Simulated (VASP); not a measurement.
# Hf6TiO16 (a cell with a defect) in VASP: further runs

Hf6TiO16 (a cell with a defect) is run at these levels: PBE0, PBE; tasks: single point.

Everything below comes from runs of VASP 6.6.1. Logs are shortened: lines on timing, memory, paths and dates and some standing lists are left out, and cuts for length are marked.

**1. The cell of the first run**

The cell holds a defect, 23 atoms: a = 7.471 Å, b = 6.784 Å, c = 7.336 Å, α = 63.75°, β = 65.72°, γ = 61.72°.

**2. Single point, PBE0**

File POSCAR:

```
Hf6TiO16
1.0
   -0.8929106200      5.2124939800      5.2775973300
    4.2687115500      0.0000000000      5.2725637200
    5.1616221700      5.2124939800     -0.0050336100
Hf Ti O
6 1 16
Direct
    0.4515777700      0.2606676400      0.0267532700
    0.9198917700      0.7834081700      0.5053217100
    0.0255891600      0.7734076500      0.9327495100
    0.0594193600      0.2382010100      0.4823955700
    0.5574619100      0.7306378400      0.9735077800
    0.9920515700      0.2258873600      0.0476627500
    0.4699052000      0.3133677700      0.4801923200
    0.0869021500      0.8722250400      0.6139853200
    0.6843017100      0.3314369200      0.0318451200
    0.1066501300      0.4153132600      0.1301114400
    0.6136847200      0.9433389400      0.6444957200
    0.3476146900      0.6502151200      0.9315063600
    0.8788483300      0.1638876100      0.3662053000
    0.3911683100      0.1436618300      0.3507651200
    0.9012470900      0.5845304600      0.8651330000
    0.3033698400      0.0059110600      0.0731584300
    0.8241028400      0.5136560100      0.5491843800
    0.0784111200      0.1117249300      0.7945623700
    0.5550029000      0.5591754600      0.2860390400
    0.1920399400      0.4891458300      0.4698716300
    0.7007753900      0.9612332100      0.9661054800
    0.4186570300      0.3478145500      0.7279465900
    0.9511731500      0.8726915300      0.1936618100
```

File INCAR.step1:

```
SYSTEM = Hf6TiO16
  ALGO = Normal
  EDIFF = 1E-5
  ENCUT = 520
  GGA = PE
  GGA_COMPAT = .FALSE.
  ISIF = 2
  ISMEAR = -1
  LASPH = .TRUE.
  LREAL = .FALSE.
  LWAVE = .TRUE.
  NBANDS = 101
  NELECT = 172.0
  NELM = 120
  PREC = Accurate
  SIGMA = 0.01
```

File INCAR.step2:

```
SYSTEM = Hf6TiO16
  AEXX = 0.25
  ALGO = Normal
  EDIFF = 1E-6
  ENCUT = 520
  GGA = PE
  GGA_COMPAT = .FALSE.
  ISIF = 2
  ISMEAR = -1
  ISTART = 1
  LASPH = .TRUE.
  LCHARG = .TRUE.
  LELF = .TRUE.
  LHFCALC = .TRUE.
  LREAL = .FALSE.
  LVHAR = .TRUE.
  LWAVE = .FALSE.
  NBANDS = 101
  NELECT = 172.0
  NELM = 120
  PREC = Accurate
  PRECFOCK = Fast
  SIGMA = 0.01
```

File KPOINTS:

```
k-points
0
G
  1 1 1
  0 0 0
```

Potentials or basis: VASP PAW PBE potentials, release 64 (Hf_pv, Ti_sv, O).

On the command line:

```bash
$ cat potpaw_PBE.64/Hf_pv/POTCAR potpaw_PBE.64/Ti_sv/POTCAR potpaw_PBE.64/O/POTCAR > POTCAR
$ cp INCAR.step1 INCAR
$ mpirun -np 1 vasp_gam > vasp.out
$ cp INCAR.step2 INCAR
$ mpirun -np 1 vasp_gam > vasp.out
```

OUTCAR:

```text
SYSTEM = Hf6TiO16
   AEXX = 0.25
   EDIFF = 1E-6
   ENCUT = 520
   GGA = PE
   ISIF = 2
   ISMEAR = -1
   ISTART = 1
   LASPH = .TRUE.
   LHFCALC = .TRUE.
   LREAL = .FALSE.
   NELECT = 172.0
   NELM = 120
   PREC = Accurate
   PRECFOCK = Fast

 ion  position               nearest neighbor table
   1  0.452  0.261  0.027-   9 2.03  14 2.07  21 2.08  22 2.09  10 2.20  12 2.22  16 2.30   4 3.42
                             3 3.45   5 3.46   5 3.46   6 3.49
   2  0.920  0.783  0.505-  23 2.03  11 2.04  20 2.09  17 2.12   8 2.12  13 2.23  15 2.35   5 3.38
                             4 3.40   6 3.42   3 3.50   4 3.62
   3  0.026  0.773  0.933-   8 2.04  23 2.08  21 2.10  12 2.14  10 2.14  15 2.20  18 2.22   6 3.40
                             4 3.43   1 3.45   2 3.50   5 3.53   6 3.54
   4  0.059  0.238  0.482-  17 1.95  18 2.10  14 2.14   8 2.17  13 2.18  10 2.27  20 2.30   7 3.33
                             2 3.40   1 3.42   3 3.43   6 3.47   2 3.62
   5  0.557  0.731  0.974-  12 2.05  19 2.06  16 2.08  11 2.18  15 2.19  21 2.25   9 2.30   2 3.38
                             6 3.44   1 3.46   1 3.46   3 3.53
   6  0.992  0.226  0.048-  13 2.05  18 2.07   9 2.10  15 2.12  16 2.12  10 2.21  23 2.27   3 3.40
                             2 3.42   5 3.44   4 3.47   1 3.49   3 3.54
   7  0.470  0.313  0.480-  22 1.80  19 1.84  20 1.86  14 2.15  11 2.18   4 3.33
   8  0.087  0.872  0.614-   3 2.04   2 2.12   4 2.17
   9  0.684  0.331  0.032-   1 2.03   6 2.10   5 2.30
  10  0.107  0.415  0.130-   3 2.14   1 2.20   6 2.21   4 2.27
  11  0.614  0.943  0.644-   2 2.04   7 2.18   5 2.18
  12  0.348  0.650  0.932-   5 2.05   3 2.14   1 2.22
  13  0.879  0.164  0.366-   6 2.05   4 2.18   2 2.23
  14  0.391  0.144  0.351-   1 2.07   4 2.14   7 2.15
  15  0.901  0.585  0.865-   6 2.12   5 2.19   3 2.20   2 2.35
  16  0.303  0.006  0.073-   5 2.08   6 2.12   1 2.30
  17  0.824  0.514  0.549-   4 1.95   2 2.12
  18  0.078  0.112  0.795-   6 2.07   4 2.10   3 2.22
  19  0.555  0.559  0.286-   7 1.84   5 2.06
  20  0.192  0.489  0.470-   7 1.86   2 2.09   4 2.30
  21  0.701  0.961  0.966-   1 2.08   3 2.10   5 2.25
  22  0.419  0.348  0.728-   7 1.80   1 2.09
  23  0.951  0.873  0.194-   2 2.03   3 2.08   6 2.27

  LATTYP: Found a base centered monoclinic cell.
 ALAT       =    10.3232492488
 B/A-ratio  =     1.0098552993
 C/A-ratio  =     0.6571515129
 COS(beta)  =    -0.6284796796

  Lattice vectors:

 A1 = (  -5.1616221700,   5.2124939800,   0.0050336100)
 A2 = (  -5.1616221700,  -5.2124939800,   0.0050336100)
 A3 = (   4.2687115500,   0.0000000000,   5.2725637200)

Analysis of symmetry for initial positions (statically):
=====================================================================
 Subroutine PRICEL returns:
 Original cell was already a primitive cell.

 Routine SETGRP: Setting up the symmetry group for a
 base centered monoclinic supercell.

 Subroutine GETGRP returns: Found  1 space group operations
 (whereof  1 operations were pure point group operations)
 out of a pool of  4 trial point group operations.

The static configuration has the point symmetry C_1 .

Analysis of symmetry for dynamics (positions and initial velocities):
=====================================================================
 Subroutine PRICEL returns:
 Original cell was already a primitive cell.

 Routine SETGRP: Setting up the symmetry group for a
 base centered monoclinic supercell.

 Subroutine GETGRP returns: Found  1 space group operations
 (whereof  1 operations were pure point group operations)
 out of a pool of  4 trial point group operations.

The dynamic configuration has the point symmetry C_1 .

 Subroutine INISYM returns: Found  1 space group operations
 (whereof  1 operations are pure point group operations),
 and found     1 'primitive' translations

----------------------------------------------------------------------------------------

                                     Primitive cell

  volume of cell :     283.9399

  direct lattice vectors                    reciprocal lattice vectors
    -0.892910620  5.212493980  5.277597330    -0.096792351  0.095923372  0.078363895
     4.268711550  0.000000000  5.272563720     0.096977163 -0.095923372  0.111147536
     5.161622170  5.212493980 -0.005033610     0.096792351  0.095923372 -0.078363895

  length of vectors
     7.471306207  6.783938862  7.335697803     0.157197177  0.175953511  0.157197177

  position of ions in fractional coordinates (direct lattice)
     0.451577770  0.260667640  0.026753270
     0.919891770  0.783408170  0.505321710
     0.025589160  0.773407650  0.932749510
     0.059419360  0.238201010  0.482395570
     0.557461910  0.730637840  0.973507780
     0.992051570  0.225887360  0.047662750
[... 15 lines left out ...]
     0.418657030  0.347814550  0.727946590
     0.951173150  0.872691530  0.193661810

  ion indices of the primitive-cell ions
   primitive index   ion index
                 1           1
                 2           2
                 3           3
                 4           4
                 5           5
                 6           6
[... 15 lines left out ...]
                22          22
                23          23

----------------------------------------------------------------------------------------

 KPOINTS: k-points

Automatic generation of k-mesh.
 Grid dimensions read from file:
 generate k-points for:    1    1    1

 Generating k-lattice:

  Cartesian coordinates                     Fractional coordinates (reciprocal lattice)
    -0.096792351  0.095923372  0.078363895     1.000000000  0.000000000  0.000000000
     0.096977163 -0.095923372  0.111147536     0.000000000  1.000000000 -0.000000000
     0.096792351  0.095923372 -0.078363895     0.000000000 -0.000000000  1.000000000

  Length of vectors
     0.157197177  0.175953511  0.157197177

  Shift w.r.t. Gamma in fractional coordinates (k-lattice)
     0.000000000  0.000000000  0.000000000

 Subroutine IBZKPT returns following result:
 ===========================================

 Found      1 irreducible k-points:

 Following reciprocal coordinates:
            Coordinates               Weight
  0.000000  0.000000  0.000000      1.000000
   k-points           NKPTS =      1   k-points in BZ     NKDIM =      1   number of bands    NBANDS=    101
   number of dos      NEDOS =    301   number of ions     NIONS =     23
   total plane-waves  NPLWV = 156800
   dimension x,y,z NGX =    56 NGY =   50 NGZ =   56
   dimension x,y,z NGXF=   112 NGYF=  100 NGZF=  112
   ions per type =               6   1  16
   NGX,Y,Z   is equivalent  to a cutoff of  12.46, 12.25, 12.69 a.u.
   NGXF,Y,Z  is equivalent  to a cutoff of  24.92, 24.51, 25.38 a.u.
 SYSTEM =  Hf6TiO16
   PREC   = accura    normal or accurate (medium, high low for compatibility)
   ISTART =      1    job   : 0-new  1-cont  2-samecut
   ICHARG =      0    charge: 1-file 2-atom 10-const
   ISPIN  =      1    spin polarized calculation?
   LNONCOLLINEAR =      F non collinear calculations
   LSORBIT =      F    spin-orbit coupling
   LASPH  =      T    aspherical Exc in radial PAW
   ENCUT  =  520.0 eV  38.22 Ry    6.18 a.u.  13.89 12.61 13.64*2*pi/ulx,y,z
   NELM   =    120;   NELMIN=  2; NELMDL=  0     # of ELM steps
   EDIFF  = 0.1E-05   stopping-criterion for ELM
   LREAL  =      F    real-space projection
   EDIFFG = 0.1E-04   stopping-criterion for IOM
   NSW    =      0    number of steps for IOM
   IBRION =     -1    ionic relax: 0-MD 1-quasi-New 2-CG
   NFREE  =      0    steps in history (QN), initial steepest desc. (CG)
   ISIF   =      2    stress and relaxation
   ISYM   =      3    0-nonsym 1-usesym 2-fastsym
   POTIM  = 0.5000    time-step for ionic-motion
   TEBEG  =    0.0;   TEEND  =   0.0 temperature during run
   PSTRESS=    0.0 pullay stress
   NELECT =     172.0000    total number of electrons
   NUPDOWN=      -1.0000    fix difference up-down
   EMIN   =  10.00;   EMAX   =-10.00  energy-range for DOS
   EFERMI =   0.00;   METHOD = LEGACY
   ISMEAR =    -1;   SIGMA  =   0.01  broadening in eV -4-tet -1-fermi 0-gaus
   EFERMI_NEDOS =   21; number of points for ismear=-14 and -15
   IALGO  =     38    algorithm
   IMIX   =      1    mixing-type and parameters
     AMIX     =   0.40;   BMIX     =  1.00
     AMIX_MAG =   1.60;   BMIX_MAG =  1.00
  volume/ion in A,a.u.               =      12.35        83.31
  Fermi-wavevector in a.u.,A,eV,Ry     =   1.385188  2.617627 26.106138  1.918747
  Thomas-Fermi vector in A             =   2.509622
   LORBIT       =      0    0 simple, 1 ext, 2 COOP (PROOUT), +10 PAW based schemes
   GGA     = PE    functional components
   LHFCALC =     T    Hartree Fock is set to
   PRECFOCK=fast      Normal, Fast or Accurate (Low or Medium for compatibility)
   ENCUT4O =  -1.0   cutoff for four orbital integrals eV
   NKREDX  =     1    reduce k-point grid by
   NKREDY  =     1    reduce k-point grid by
   NKREDZ  =     1    reduce k-point grid by
   AEXX    =    0.2500 exact exchange contribution
   HFSCREEN=    0.0000 screening length (either q_TF or 0.3 A-1)
   HFSCREENC=   0.0000 screening length for correlation (either q_TF or 0.3 A-1)
   ENCUTFOCK=  -1.0 apply spherical cutoff to Coloumb kernel
   IVDW    =     0    specifies the selected vdW correction
   LEPSILON=     F    determine dielectric tensor
   LRPA    =     F    only Hartree local field effects (RPA)
 non-spin polarized calculation
  energy-cutoff  :      520.00
  volume of cell :      283.94
 maximum number of plane-waves:      3825
 NGX is ok and might be reduce to    54
  NGX = 28; NGY = 28; NGZ = 28

 number of electron     171.9999999 magnetization

 Free energy of the ion-electron system (eV)
  ---------------------------------------------------
  ext. energy  EPLUGINS =         0.00000000
  ---------------------------------------------------
  free energy    TOTEN  =      -269.97354136 eV

  energy without entropy =     -269.97354136  energy(sigma->0) =     -269.97354136

 E-fermi :   1.1253     XC(G=0):  -8.5804

 val. band max:        0.7480278592   @ k =   0.0000   0.0000   0.0000
 cond. band min:       6.6893390831   @ k =   0.0000   0.0000   0.0000
 fundamental gap:      5.9413112238
 Fermi energy:         1.1253284313

 k-point     1 :       0.0000    0.0000    0.0000
  band No.  band energies     occupation
      1     -59.6816      2.00000
      2     -34.4040      2.00000
      3     -34.3708      2.00000
      4     -34.2639      2.00000
      5     -30.6515      2.00000
      6     -30.5967      2.00000
[... 90 lines left out ...]
     97       8.8468      0.00000
     98       8.8851      0.00000
 [bands above 98 left out]

------------------------ aborting loop because EDIFF is reached ----------------------------------------

  FORCE on cell =-STRESS in cart. coord.  units (eV):
  Direction    XX          YY          ZZ          XY          YZ          ZX
  --------------------------------------------------------------------------------------
  -------------------------------------------------------------------------------------
  Total       17.0793307     15.9329841     12.6418937     -0.7410730      1.0364035     -3.0724634
  in kB       96.3729311     89.9044817     71.3339630     -4.1816261      5.8480771    -17.3368800
  external PRESSURE =      85.8704586 kB  Pullay stress =       0.0000000 kB

 VOLUME and BASIS-vectors are now :
 -----------------------------------------------------------------------------
  energy-cutoff  :      520.00
  volume of cell :      283.94
      direct lattice vectors                 reciprocal lattice vectors
    -0.892910620  5.212493980  5.277597330    -0.096792351  0.095923372  0.078363895
     4.268711550  0.000000000  5.272563720     0.096977163 -0.095923372  0.111147536
     5.161622170  5.212493980 -0.005033610     0.096792351  0.095923372 -0.078363895

 POSITION                                       TOTAL-FORCE (eV/Angst)
 -----------------------------------------------------------------------------------
      0.84759      2.49330      3.75750        -0.115853      0.024618      0.045482
      5.13104      7.42892      8.98284        -0.090962      0.010191     -0.097126
      8.09311      4.99533      4.20820         0.093454     -0.048138      0.156760
      3.45370      2.82421      1.56709         0.216777      0.028697      0.047638
      7.64600      7.98017      6.78949         0.120266      0.003763     -0.020567
      0.32445      5.41950      6.42641        -0.043284     -0.066674     -0.205194
[... 15 lines left out ...]
      4.86828      5.97666      4.03971        -0.118436      0.062122     -0.052426
      3.87556      5.96745      9.62026        -0.000742      0.076169      0.147478
 -----------------------------------------------------------------------------------
    total drift:                               -0.000678     -0.003409      0.002559

  FREE ENERGIE OF THE ION-ELECTRON SYSTEM (eV)
  ---------------------------------------------------
  free  energy   TOTEN  =      -269.9735413560 eV

  energy  without entropy=     -269.9735413560  energy(sigma->0) =     -269.97354136
```

Wall time 5.3 min (1 thread of Intel Xeon 8481C, shared host); peak memory 0.46 GiB.

What came out:

* Free energy: -269.9735 eV
* Largest force: 0.558 eV/Å

Forces on the atoms (eV/Å):
```
Hf  -0.116  0.025  0.045
Hf  -0.091  0.010 -0.097
Hf   0.093 -0.048  0.157
Hf   0.217  0.029  0.048
Hf   0.120  0.004 -0.021
Hf  -0.043 -0.067 -0.205
Ti   0.318 -0.051  0.109
O    0.297 -0.123 -0.147
O    0.068 -0.082 -0.003
O   -0.155 -0.016  0.011
O   -0.160  0.260  0.069
O    0.042  0.184 -0.130
O   -0.281  0.107  0.108
O    0.159 -0.343  0.151
O    0.180  0.063 -0.041
O   -0.062 -0.122  0.166
O   -0.334  0.304  0.328
O    0.093 -0.085 -0.149
O   -0.224 -0.226 -0.269
O    0.009  0.015 -0.110
O   -0.013  0.024 -0.116
O   -0.118  0.062 -0.052
O   -0.001  0.076  0.147
```

Caveat: the k points lie up to 1.11 Å⁻¹ apart, too coarse for converged energies, forces and pressures; the cell carries a net charge on a neutralising background, which shifts energy and pressure; the cell is charged against a uniform background, so pressure and absolute levels hang on convention; the PAW data sets were made with another functional, which shifts forces and pressure a little; spin-orbit coupling is left out, which moves the levels of the heavy elements.

**3. Single point, PBE**

File INCAR:

```
PREC = Accurate
ENCUT = 520
EDIFF = 1E-6
ISMEAR = -1
SIGMA = 0.01
LREAL = F
LASPH = T
NELM = 120
ALGO = Normal
ISIF = 2
LWAVE = F
LCHARG = F
GGA = PE
NELECT = 172.0
NBANDS = 101
GGA_COMPAT = F
```

File KPOINTS:

```
Automatic mesh
0
Gamma
  1 1 1
```

File POSCAR:

```
Hf6TiO16
1.0
   -0.8929106200      5.2124939800      5.2775973300
    4.2687115500      0.0000000000      5.2725637200
    5.1616221700      5.2124939800     -0.0050336100
Hf Ti O
6 1 16
Direct
    0.4422135491      0.2722168468      0.0258169721
    0.9401389293      0.7647494926      0.5169699711
    0.0076467611      0.7769950981      0.9516286112
    0.0796533492      0.2195179286      0.4940335917
    0.5481056878      0.7421532140      0.9725342443
    0.9740762836      0.2294669948      0.0665917294
    0.5296781561      0.6895470984      0.5190508097
    0.1209134761      0.8390066117      0.6330830991
    0.6520632838      0.3526009891      0.0678575820
    0.0982813597      0.4184145980      0.1341640782
    0.6084447140      0.8594575199      0.6484112679
    0.3153647365      0.6714716249      0.9674311607
    0.9126771622      0.1306994544      0.3853822215
    0.3858938218      0.0596485278      0.3548153811
    0.8930226356      0.5875973904      0.8691244048
    0.2989039085      0.0416123560      0.0332483034
    0.8075313318      0.5138370772      0.5294768210
    0.0484825136      0.1303029065      0.8056297671
    0.5809650229      0.6551463635      0.2712609540
    0.1754666715      0.4893445587      0.4501129356
    0.6963624540      0.9970400030      0.9260299102
    0.4446190943      0.4437636124      0.7132352928
    0.9212358337      0.8911827252      0.2047346233
```

Potentials or basis: VASP PAW PBE potentials, release 64 (Hf_pv, Ti_sv, O).

On the command line:

```bash
$ cat potpaw_PBE.64/Hf_pv/POTCAR potpaw_PBE.64/Ti_sv/POTCAR potpaw_PBE.64/O/POTCAR > POTCAR
$ mpirun -np 1 vasp_gam > vasp.out
```

It took 2 min on 1 thread of Intel Xeon 8481C, shared host; peak memory 0.38 GiB.

It converged, with:

```yaml
Free_energy: -205.1951 eV
Largest_force: 0.211 eV/Å
```

Forces in eV/Å, atoms in the order of the input:
```
Hf  -0.023 -0.017 -0.016
Hf  -0.020 -0.024 -0.016
Hf  -0.014  0.014  0.059
Hf   0.014 -0.004  0.027
Hf  -0.015 -0.012  0.013
Hf  -0.019  0.018 -0.040
Ti   0.102 -0.015  0.036
O    0.115 -0.051 -0.062
O   -0.019 -0.040  0.036
O   -0.058 -0.013  0.019
O    0.015  0.163  0.015
O    0.000  0.008 -0.009
O   -0.095  0.031  0.054
O    0.071 -0.144  0.024
O    0.053  0.003 -0.017
O    0.008 -0.011  0.025
O   -0.107  0.140  0.071
O    0.011 -0.023 -0.028
O   -0.142 -0.154  0.024
O    0.068 -0.078 -0.095
O    0.031  0.043 -0.041
O    0.063  0.131 -0.125
O   -0.040  0.033  0.046
```

Levels at points of the mesh, in eV from the Fermi level:
| k point | band 84 | band 85 | band 86 | band 87 | band 88 | band 89 |
| --- | --- | --- | --- | --- | --- | --- |
| (0.00, 0.00, 0.00) | -0.60 | -0.57 | -0.41 | 2.93 | 3.50 | 3.67 |

Caveat: the k points lie up to 1.11 Å⁻¹ apart, too coarse for converged energies, forces and pressures; the cell carries a net charge on a neutralising background, which shifts energy and pressure; the cell is charged against a uniform background, so pressure and absolute levels hang on convention; spin-orbit coupling is left out, which moves the levels of the heavy elements.

(Continued in part 2 of 2.)
